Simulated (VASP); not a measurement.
# Mesh, vacuum, cutoff and functional for a single sheet of PtSe2, part 2 of 2

How far does the level below the vacuum of a single sheet of PtSe2 depend on the numerical settings, and how far on the functional?

VASP 6.6.1, plane waves and PAW; the level of theory is named at each step.

So far, highest filled level below the vacuum (eV): step 2 (the base run, PBE) 5.76; step 11 (a lower cutoff, ENCUT 210, PBE) 5.76; step 12 (a lower cutoff, ENCUT 280, PBE) 5.75; step 13 (another smearing width, SIGMA 0.02, PBE) 5.76; step 15 (another level, functional LDA, disp none) 6.01.

## (18) Another level, functional optB88-vdW, disp nonlocal

This step: optB88-vdW; plane waves and PAW (Se, Pt) (VASP 6.6.1).

Input file INCAR:

```
SYSTEM = PtSe2
PREC = Normal
ENCUT = 350
EDIFF = 1E-06
NELM = 120
ISMEAR = 0
SIGMA = 0.05
LREAL = .FALSE.
ALGO = Normal
GGA = BO
AGGAC = 0
LUSE_VDW = .TRUE.
PARAM1 = 0.1833333333
PARAM2 = 0.22
LASPH = .TRUE.
NBANDS = 17
LORBIT = 11
LWAVE = .FALSE.
LCHARG = .FALSE.
KPAR = 4
IDIPOL = 3
LDIPOL = .TRUE.
DIPOL = 0.5 0.5 0.5
LVHAR = .TRUE.
LVACPOTAV = .TRUE.
```

Input file POSCAR:

```
PtSe2
1.0
    3.7240000000      0.0000000000      0.0000000000
   -1.8620000000      3.2250786040      0.0000000000
    0.0000000000      0.0000000000     17.5310000000
Se Pt
2 1
Direct
    0.3333333330      0.6666666670      0.5721864130
    0.6666666670      0.3333333330      0.4278135870
    0.0000000000      0.0000000000      0.5000000000
```

Input file KPOINTS:

```
Automatic mesh
0
Gamma
9 9 1
0 0 0
```

The projector-augmented-wave data sets are Se and Pt (PBE family, release 64).

Command:

```
mpirun -np 4 vasp_std
```

It took 43 s on 4 MPI ranks of Intel Xeon Platinum 8488C (Sapphire Rapids), shared host; peak memory 1.4 GiB.

Against the base run its depth below the vacuum changes by +0.26 eV.

## (19) Another level, functional r2SCAN, disp none

This step: r2SCAN; plane waves and PAW (Se, Pt) (VASP 6.6.1).

Changes to INCAR since step 18:

```diff
@@ -9,7 +9,3 @@
 ALGO = Normal
-GGA = BO
-AGGAC = 0
-LUSE_VDW = .TRUE.
-PARAM1 = 0.1833333333
-PARAM2 = 0.22
+METAGGA = R2SCAN
 LASPH = .TRUE.
```

POSCAR is that of step 18.

KPOINTS is that of step 18.

Command:

```
mpirun -np 4 vasp_std
```

Wall time 17 s (4 MPI ranks); peak memory 0.7 GiB.

Against the base run its depth below the vacuum changes by +0.28 eV.

## (20) The series together

Times are for 4 MPI ranks of Intel Xeon Platinum 8488C (Sapphire Rapids), shared host. The runs compared:

| no. | functional | highest filled level below the vacuum (eV) | time | memory (GiB) |
| --- | --- | --- | --- | --- |
| 1 | LDA | 6.006 | 5.2 s | 0.61 |
| 2 | PBEsol | 5.789 | 6.4 s | 0.66 |
| 3 | RPBE | 5.667 | 6 s | 0.67 |
| 4 | optB88-vdW | 6.021 | 43 s | 1.4 |
| 5 | r2SCAN | 6.035 | 17 s | 0.7 |

## (21) With spin orbit coupling

This step: PBE, spin-orbit coupling; plane waves and PAW (Se, Pt) (VASP 6.6.1).

For heavy elements spin-orbit coupling shifts the highest filled levels.

Changes to INCAR since step 19:

```diff
@@ -9,5 +9,10 @@
 ALGO = Normal
-METAGGA = R2SCAN
+GGA = PE
+LNONCOLLINEAR = .TRUE.
+MAGMOM = 0 0 0 0 0 0 0 0 0
+NBANDS = 34
+GGA_COMPAT = .FALSE.
 LASPH = .TRUE.
-NBANDS = 17
+LSORBIT = .TRUE.
+LMAXMIX = 4
 LORBIT = 11
```

POSCAR is that of step 19.

KPOINTS is that of step 19.

Command:

```
mpirun -np 4 vasp_ncl
```

Run time: 25 s. Hardware: 4 MPI ranks; peak memory 1.3 GiB.

Numbers from this step:

- electronic cycles: 23
- free energy (TOTEN): -14.65 eV
- Fermi energy: -2.083 eV
- vacuum levels: 3.228, 3.228 eV
- ionisation potentials of the upper and lower face: 5.563, 5.563 eV
- electron affinities of the upper and lower face: 4.285, 4.285 eV
- highest filled level below the vacuum: 5.563 eV
- gap on the k-mesh: 1.278 eV
- least direct gap on the k-mesh: 1.401 eV

The spin moment in the PAW sphere vanishes on all atoms.

Against the base run its depth below the vacuum changes by -0.19 eV.

## (22) Cost and result by level

Times are for 4 MPI ranks of Intel Xeon Platinum 8488C (Sapphire Rapids), shared host. Results by setting:

| no. | run | electronic cycles | bands | free energy (TOTEN) (eV) | pressure (GPa) | eigenvalues first band | time | memory (GiB) |
| --- | --- | --- | --- | --- | --- | --- | --- | --- |
| 1 | base run | 23 | 17 | -14.26 | 1.324 | 1 | 7.2 s | 0.67 |
| 2 | series over the cutoff | 19 | 17 | -14.22 | -0.01085 | 1 | 4.2 s | 0.5 |
| 3 | series over the cutoff | 19 | 17 | -14.27 | 1.361 | 1 | 4.8 s | 0.58 |
| 4 | series over the smearing | 23 | 17 | -14.26 | 1.324 | 1 | 7 s | 0.66 |
| 5 | series over the smearing | 23 | 17 | -14.26 | 1.326 | 1 | 7 s | 0.67 |
| 6 | with spin orbit coupling | 23 | 34 | -14.65 | 1.372 | 11 | 25 s | 1.3 |

## (23) All runs together

This step: slab, study of settings, base PBE; plane waves and PAW (VASP 6.6.1).

Derived from the runs above.

Numbers from this step:

```yaml
highest_filled_level_below_the_vacuum: 5.757 eV
```

Energies of other functionals are not comparable and are left out. All runs:

| change from the base run | level below the vacuum (eV) | shift (eV) | energy change (meV/atom) | core seconds |
| --- | --- | --- | --- | --- |
| base | 5.757 | 0 | 0 | 28.8 |
| mesh 3 x 3 | 5.62 | -0.137 | -34.8 | 16.8 |
| mesh 6 x 6 | 5.704 | -0.053 | -0.2 | 23.2 |
| mesh 12 x 12 | 5.698 | -0.059 | -0.2 | 34.4 |
| vacuum 5 A | - | - | 3.3 | 12.8 |
| vacuum 8 A | 5.717 | -0.04 | 0.7 | 16 |
| vacuum 24 A | 5.757 | 0 | -0.2 | 44.8 |
| cutoff 210 eV | 5.759 | 0.002 | 11.3 | 16.8 |
| cutoff 280 eV | 5.749 | -0.008 | -3.5 | 19.2 |
| smearing 0.02 eV | 5.757 | 0 | 0 | 28 |
| smearing 0.4 eV | 5.757 | 0 | 0.4 | 28 |
| LDA | 6.006 | 0.249 | - | 20.8 |
| PBEsol | 5.789 | 0.032 | - | 25.6 |
| RPBE | 5.668 | -0.09 | - | 24 |
| optB88-vdW | 6.021 | 0.264 | - | 172 |
| r2SCAN | 6.035 | 0.278 | - | 69.6 |
| spin-orbit coupling | 5.563 | -0.194 | - | 100 |

## (24) Summary of results

```yaml
highest_filled_level_below_the_vacuum: 5.76 eV
```

What this shows: The base run puts the highest filled level 5.76 eV below the vacuum at the upper face. Among the meshes tried the largest shift is -0.14 eV (mesh 3 x 3, at 0.58 times the cost). Among the vacuum widths the largest shift is -0.04 eV (vacuum 8 A, at 0.56 times the cost). The lower cutoffs shift it by about 0.01 eV or less. The smearing widths shift it by about 0.01 eV or less. With vacuum 5 A no flat vacuum forms, so no level is given there, and the line on vacuum widths holds for the others alone. The densest mesh still moves the level by -0.06 eV, so the base mesh is converged no better than that. The functionals span 0.37 eV, from RPBE to r2SCAN. Where the program printed no vacuum level, the number is read from the planar average about a third of the way across the gap. The program warns that it found no field-free region at its default tolerance, also in runs whose level could not be checked against a flat part of the potential; that adds doubt to those levels. The thickness of the slab was not varied, and the small cell can't reconstruct. Costs come from a shared host, and the base run also writes a finer density of states, so small ratios mean little. All runs hold the atoms as cut and share one family of PAW data sets, so relaxation and each functional's own lattice are left out.

[Lines on the potential files, build, host, timing and source positions are cut from VASP's logs without a mark.]

[Logs are printed without paths, hosts, clocks, repeated set-up lines and the standing remarks that a program may print on its own settings, such as how far it seeks lower states.]

[Hosts, paths, dates, database ids (printed as entryN), source tags and the programs' standing remarks are cut or masked in the printed files.]

[Runs that stopped without an error message from VASP are left out.]

[In band tables of VASP the shares of atoms and orbitals are scaled to a sum of 1 inside the atoms' spheres.]
